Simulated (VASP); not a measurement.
Here is a VASP 6.6.1 calculation.

INCAR

```
SYSTEM = K4Cu3F12
ALGO     = Fast           ! electronic algorithm
EDIFF    = 1E-6           ! SCF threshold, eV
ENCUT    = 520            ! plane-wave cutoff, eV
GGA      = PE             ! functional
ISIF     = 2              ! what is computed and relaxed
ISMEAR   = -1             ! smearing method
LASPH    = .True.         ! aspherical terms in the spheres
LCHARG   = .True.         ! write CHGCAR
LELF     = .True.         ! ELF
LREAL    = Auto         
LVHAR    = .True.       
LWAVE    = .False.        ! write WAVECAR
NBANDS   = 92             ! bands
NELM     = 80             ! most SCF steps
PREC     = Accurate       ! precision mode
SIGMA    = 0.05           ! smearing width, eV
```

File KPOINTS:

```
k-points
0
Gamma
  2 2 2
  0 0 0
```

The input POSCAR:

```
K4Cu3F12
1.0
    5.9190040000      0.0000000000      0.0000000000
    0.0000000000      5.9190040000      0.0000000000
    0.0000000000      0.0000000000      7.9313280000
K Cu F
4 3 12
Direct
    0.0096299986     -0.0144112084      0.2637515432
    0.0209156811      0.0086669987      0.7609948801
    0.4650275621      0.4741676133      0.7248723039
    0.4908427161      0.4880044007      0.2637515432
   -0.0173846816      0.4942047682     -0.0056106619
    0.4964517679     -0.0063862096     -0.0056106619
   -0.0069099463      0.5097141343      0.5082503208
   -0.0302922586      0.4673252459      0.2355343267
    0.4754178237      0.0108464194      0.2299614894
    0.1733399741      0.7384519423     -0.0042741896
    0.3141575846      0.2652304340     -0.0093174813
    0.1944077078      0.7465614147      0.4941291042
    0.2386212275      0.3057946911      0.4893001525
    0.4979553993     -0.0225544703      0.7738300572
   -0.0136171559      0.5263892371      0.7663785938
    0.8216078246      0.2363404384      0.5083511866
    0.7444495729      0.6862641079      0.5067373333
    0.7546708872      0.2834091682     -0.0125199714
    0.6673926897      0.7475413093     -0.0028116351
```

Potentials or basis: VASP PAW PBE potentials, release 64 (K_sv, Cu, F).

Command:

```sh
$ cat potpaw_PBE.64/K_sv/POTCAR potpaw_PBE.64/Cu/POTCAR potpaw_PBE.64/F/POTCAR > POTCAR
$ mpirun -np 1 vasp_std > vasp.out
```

(1) Estimate the largest force.

(2) Estimate the pressure.

(3) What does it give for the band gap on the k mesh?

Results:

(1) 2.596 eV/Å.

(2) 2.8 GPa.

(3) none (metal or under the smearing width).

Caveat: the k mesh is coarse (spacing up to 0.53 Å⁻¹), so the values aren't converged; an odd number of electrons without spin polarisation forces a metal; a magnetic or distorted state may lie lower; the run has no spin polarisation; semilocal functionals often make such compounds metallic where correlation or magnetic order opens a gap, which also shifts bond lengths.

Cost: the PBE single point behind this (19 atoms in its input) took 23 min on one MPI rank of Intel Xeon Platinum 8559C (Emerald Rapids). The host was shared, so the time is rough.
